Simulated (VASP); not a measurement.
# ScIr2 (Fd-3m) in VASP: a series of runs

ScIr2 is run at these levels: PBEsol; tasks: single point.

Everything below comes from runs of VASP 6.6.1. Logs are shortened: lines on timing, memory, paths and dates and some standing lists are left out, and cuts for length are marked.

## (1) The cell of the first run

The structure is cubic, space group Fd-3m (No. 227). The conventional cell has a = 7.249 Å, b = 7.249 Å, c = 7.249 Å, α = 90.00°, β = 90.00°, γ = 90.00°. Sc (site symmetry -43m) has 12 Ir at 3.01 Å and 4 Sc at 3.14 Å within 4.0 Å. Ir (site symmetry -3m) has 6 Ir at 2.56 Å and 6 Sc at 3.01 Å within 3.4 Å.

## (2) Single point, PBEsol

INCAR

```
SYSTEM = ScIr2
PREC = Accurate ; ENCUT = 520
EDIFF = 1E-6 ; ISMEAR = 1
SIGMA = 0.15 ; LREAL = .FALSE.
LASPH = .TRUE. ; NELM = 60
ALGO = Normal ; ISIF = 2
LWAVE = .FALSE. ; LCHARG = .FALSE.
GGA = PS ; NBANDS = 38
```

KPOINTS

```
regular mesh
0
G
  6 6 6
  0 0 0
```

POSCAR

```
ScIr2
1.0
    0.0000000000      3.6243644964      3.6243644964
    3.6243644964      0.0000000000      3.6243644964
    3.6243644964      3.6243644964      0.0000000000
Sc Ir
2 4
Direct
    0.0000000000      0.0000000000      0.0000000000
    0.2500000000      0.2500000000      0.2500000000
    0.6250000000      0.6250000000      0.6250000000
    0.1250000000      0.6250000000      0.6250000000
    0.6250000000      0.6250000000      0.1250000000
    0.6250000000      0.1250000000      0.6250000000
```

Potentials or basis: VASP PAW PBE potentials, release 64 (Sc_sv, Ir).

The run is started by

```console
$ cat potpaw_PBE.64/Sc_sv/POTCAR potpaw_PBE.64/Ir/POTCAR > POTCAR
$ mpirun -np 1 vasp_std > vasp.out
```

OUTCAR:

```text
SYSTEM = ScIr2
   PREC = Accurate
   ENCUT = 520
   EDIFF = 1E-6
   ISMEAR = 1
   LREAL = .FALSE.
   LASPH = .TRUE.
   NELM = 60
   ISIF = 2
   GGA = PS

 ion  position               nearest neighbor table
   1  0.000  0.000  0.000-   5 3.01   6 3.01   4 3.01   5 3.01   4 3.01   6 3.01   3 3.01   3 3.01
                             3 3.01   4 3.01   6 3.01   5 3.01   2 3.14   2 3.14   2 3.14   2 3.14
   2  0.250  0.250  0.250-   4 3.01   6 3.01   4 3.01   5 3.01   5 3.01   6 3.01   3 3.01   4 3.01
                             3 3.01   6 3.01   3 3.01   5 3.01   1 3.14   1 3.14   1 3.14   1 3.14
   3  0.625  0.625  0.625-   4 2.56   5 2.56   6 2.56   5 2.56   6 2.56   4 2.56   1 3.01   2 3.01
                             1 3.01   2 3.01   1 3.01   2 3.01
   4  0.125  0.625  0.625-   3 2.56   5 2.56   6 2.56   3 2.56   5 2.56   6 2.56   2 3.01   1 3.01
                             2 3.01   1 3.01   1 3.01   2 3.01
   5  0.625  0.625  0.125-   3 2.56   3 2.56   4 2.56   6 2.56   6 2.56   4 2.56   1 3.01   2 3.01
                             1 3.01   2 3.01   1 3.01   2 3.01
   6  0.625  0.125  0.625-   3 2.56   5 2.56   3 2.56   4 2.56   5 2.56   4 2.56   1 3.01   2 3.01
                             1 3.01   2 3.01   1 3.01   2 3.01

  LATTYP: Found a face centered cubic cell.
 ALAT       =     7.2487289928

  Lattice vectors:

 A1 = (   0.0000000000,   3.6243644964,   3.6243644964)
 A2 = (   3.6243644964,   0.0000000000,   3.6243644964)
 A3 = (   3.6243644964,   3.6243644964,   0.0000000000)

Analysis of symmetry for initial positions (statically):
=====================================================================
 Subroutine PRICEL returns:
 Original cell was already a primitive cell.

 Routine SETGRP: Setting up the symmetry group for a
 face centered cubic supercell.

 Subroutine GETGRP returns: Found 48 space group operations
 (whereof 24 operations were pure point group operations)
 out of a pool of 48 trial point group operations.

The static configuration has the point symmetry T_d .
 The point group associated with its full space group is O_h .

Analysis of symmetry for dynamics (positions and initial velocities):
=====================================================================
 Subroutine PRICEL returns:
 Original cell was already a primitive cell.

 Routine SETGRP: Setting up the symmetry group for a
 face centered cubic supercell.

 Subroutine GETGRP returns: Found 48 space group operations
 (whereof 24 operations were pure point group operations)
 out of a pool of 48 trial point group operations.

The dynamic configuration has the point symmetry T_d .
 The point group associated with its full space group is O_h .

[... 102 lines left out ...]
   NFREE  =      0    steps in history (QN), initial steepest desc. (CG)
   ISIF   =      2    stress and relaxation
   ISYM   =      2    0-nonsym 1-usesym 2-fastsym
   POTIM  = 0.5000    time-step for ionic-motion
   TEBEG  =    0.0;   TEEND  =   0.0 temperature during run
   PSTRESS=    0.0 pullay stress
   NELECT =      58.0000    total number of electrons
   NUPDOWN=      -1.0000    fix difference up-down
   EMIN   =  10.00;   EMAX   =-10.00  energy-range for DOS
   EFERMI =   0.00;   METHOD = LEGACY
   ISMEAR =     1;   SIGMA  =   0.15  broadening in eV -4-tet -1-fermi 0-gaus
   EFERMI_NEDOS =   21; number of points for ismear=-14 and -15
   IALGO  =     38    algorithm
   IMIX   =      4    mixing-type and parameters
     AMIX     =   0.40;   BMIX     =  1.00
     AMIX_MAG =   1.60;   BMIX_MAG =  1.00
  volume/ion in A,a.u.               =      15.87       107.10
  Fermi-wavevector in a.u.,A,eV,Ry     =   1.387743  2.622454 26.202507  1.925830
  Thomas-Fermi vector in A             =   2.511935
   LORBIT       =      0    0 simple, 1 ext, 2 COOP (PROOUT), +10 PAW based schemes
   GGA     = PS    functional components
   LHFCALC =     F    Hartree Fock is set to
   AEXX    =    0.0000 exact exchange contribution
   IVDW    =     0    specifies the selected vdW correction
   LEPSILON=     F    determine dielectric tensor
   LRPA    =     F    only Hartree local field effects (RPA)
 non-spin polarized calculation
 Methfessel and Paxton  Order N= 1 SIGMA  =   0.15
  energy-cutoff  :      520.00
  volume of cell :       95.22
 maximum number of plane-waves:      2637
 NGX is ok and might be reduce to    40
   NGX = 19   NGY = 19   NGZ = 19

 number of electron      57.9999996 magnetization

 Free energy of the ion-electron system (eV)
  ---------------------------------------------------
  ext. energy  EPLUGINS =         0.00000000
  ---------------------------------------------------
  free energy    TOTEN  =       -56.76676950 eV

  energy without entropy =      -56.76221648  energy(sigma->0) =      -56.76525183

 E-fermi :   8.0195     XC(G=0): -12.8348

 val. band max:        8.0181654243   @ k =  -0.1667   0.1667   0.0000
 cond. band min:       8.0902627868   @ k =   0.1667   0.1667   0.0000
 fundamental gap:      0.0720973624
 Fermi energy:         8.0195145806

 k-point     1 :       0.0000    0.0000    0.0000
  band No.  band energies     occupation
      1     -41.3105      2.00000
      2     -41.2438      2.00000
      3     -20.1040      2.00000
      4     -20.1040      2.00000
      5     -20.1040      2.00000
      6     -19.9353      2.00000
[... 645 lines left out ...]
     37      11.0725      0.00000
     38      11.0823      0.00000

------------------------ aborting loop because EDIFF is reached ----------------------------------------

  FORCE on cell =-STRESS in cart. coord.  units (eV):
  Direction    XX          YY          ZZ          XY          YZ          ZX
  --------------------------------------------------------------------------------------
  -------------------------------------------------------------------------------------
  Total        5.1478302      5.1478302      5.1478302      0.0000000     -0.0000000     -0.0000000
  in kB       86.6182083     86.6182083     86.6182083      0.0000000     -0.0000000     -0.0000000
  external PRESSURE =      86.6182083 kB  Pullay stress =       0.0000000 kB

 VOLUME and BASIS-vectors are now :
 -----------------------------------------------------------------------------
  energy-cutoff  :      520.00
  volume of cell :       95.22
      direct lattice vectors                 reciprocal lattice vectors
     0.000000000  3.624364496  3.624364496    -0.137955220  0.137955220  0.137955220
     3.624364496  0.000000000  3.624364496     0.137955220 -0.137955220  0.137955220
     3.624364496  3.624364496  0.000000000     0.137955220  0.137955220 -0.137955220

 POSITION                                       TOTAL-FORCE (eV/Angst)
 -----------------------------------------------------------------------------------
      0.00000      0.00000      0.00000         0.000000      0.000000      0.000000
      1.81218      1.81218      1.81218        -0.000000     -0.000000     -0.000000
      4.53046      4.53046      4.53046         0.000000     -0.000000      0.000000
      4.53046      2.71827      2.71827         0.000000     -0.000000      0.000000
      2.71827      2.71827      4.53046         0.000000     -0.000000      0.000000
      2.71827      4.53046      2.71827         0.000000     -0.000000      0.000000
 -----------------------------------------------------------------------------------
    total drift:                                0.000000      0.000000      0.000000

  FREE ENERGIE OF THE ION-ELECTRON SYSTEM (eV)
  ---------------------------------------------------
  free  energy   TOTEN  =       -56.7667695026 eV

  energy  without entropy=      -56.7622164769  energy(sigma->0) =      -56.76525183
```

OSZICAR:

```text
N       E                     dE             d eps       ncg     rms          rms(c)
DAV:   1     0.739985093396E+03    0.73999E+03   -0.25439E+04  1216   0.163E+03
DAV:   2     0.195925231888E+02   -0.72039E+03   -0.70387E+03  1216   0.545E+02
DAV:   3    -0.552244874144E+02   -0.74817E+02   -0.70216E+02  1900   0.173E+02
DAV:   4    -0.608326096607E+02   -0.56081E+01   -0.54265E+01  2024   0.572E+01
DAV:   5    -0.609490016191E+02   -0.11639E+00   -0.11490E+00  1864   0.738E+00    0.322E+01
DAV:   6    -0.575096373801E+02    0.34394E+01   -0.58906E+00  1840   0.228E+01    0.132E+01
DAV:   7    -0.568352986272E+02    0.67434E+00   -0.26823E+00  1696   0.130E+01    0.209E+00
DAV:   8    -0.567943061818E+02    0.40992E-01   -0.52437E-01  2024   0.645E+00    0.147E+00
DAV:   9    -0.567698426228E+02    0.24464E-01   -0.98330E-02  1978   0.337E+00    0.530E-01
DAV:  10    -0.567668527391E+02    0.29899E-02   -0.15254E-02  2128   0.117E+00    0.844E-02
DAV:  11    -0.567667578253E+02    0.94914E-04   -0.57043E-04  1960   0.223E-01    0.458E-02
DAV:  12    -0.567667726336E+02   -0.14808E-04   -0.89690E-05  1898   0.511E-02    0.183E-02
DAV:  13    -0.567667703972E+02    0.22364E-05   -0.16132E-05  1600   0.359E-02    0.721E-03
DAV:  14    -0.567667695026E+02    0.89454E-06   -0.91776E-07   898   0.790E-03
   1 F= -.56766770E+02 E0= -.56765252E+02  d E =-.455303E-02
```

stdout:

```text
POSCAR found type information on POSCAR ScIr
 POSCAR found :  2 types and       6 ions
 scaLAPACK will be used
 -----------------------------------------------------------------------------
|                                                                             |
|                                                                             |
|     You enforced a specific xc type in the INCAR file but a different       |
|     I HOPE YOU KNOW WHAT YOU ARE DOING!                                     |
|                                                                             |
 -----------------------------------------------------------------------------

 LDA part: xc-table for (Slater+PW92), standard interpolation
 POSCAR, INCAR and KPOINTS ok, starting setup
 FFT: planning ... GRIDC
 FFT: planning ... GRID_SOFT
 FFT: planning ... GRID
 WAVECAR not read
 entering main loop
```

Run time: 2.3 min. Hardware: 1 thread of Oxide Virtual Turin-like, shared host; peak memory 0.22 GiB.

Results:

```yaml
Free_energy: -56.7668 eV
Pressure: 8.7 GPa
Band_gap_on_the_k_mesh: zero (bands 29 and 30 overlap by 0.63 eV)
```

Levels at points of the mesh, in eV from the Fermi level:
| k point | band 27 | band 28 | band 29 | band 30 | band 31 | band 32 |
| --- | --- | --- | --- | --- | --- | --- |
| (0.00, 0.00, 0.00) | -0.62 | -0.62 | -0.33 | -0.33 | -0.33 | 1.34 |
| (0.50, 0.00, 0.00) | -0.76 | -0.27 | -0.27 | 0.87 | 0.87 | 1.05 |
| (0.50, 0.50, 0.00) | -0.70 | -0.70 | -0.55 | -0.55 | 0.46 | 0.46 |

Caveat: the cell stands under pressure; the PAW data sets were made with another functional, which shifts forces and pressure a little; spin-orbit coupling is left out, which moves the levels of the heavy elements.

[end of part 1 of 2]

The gap in the log of VASP goes by the Fermi energy; the results here count the filled bands.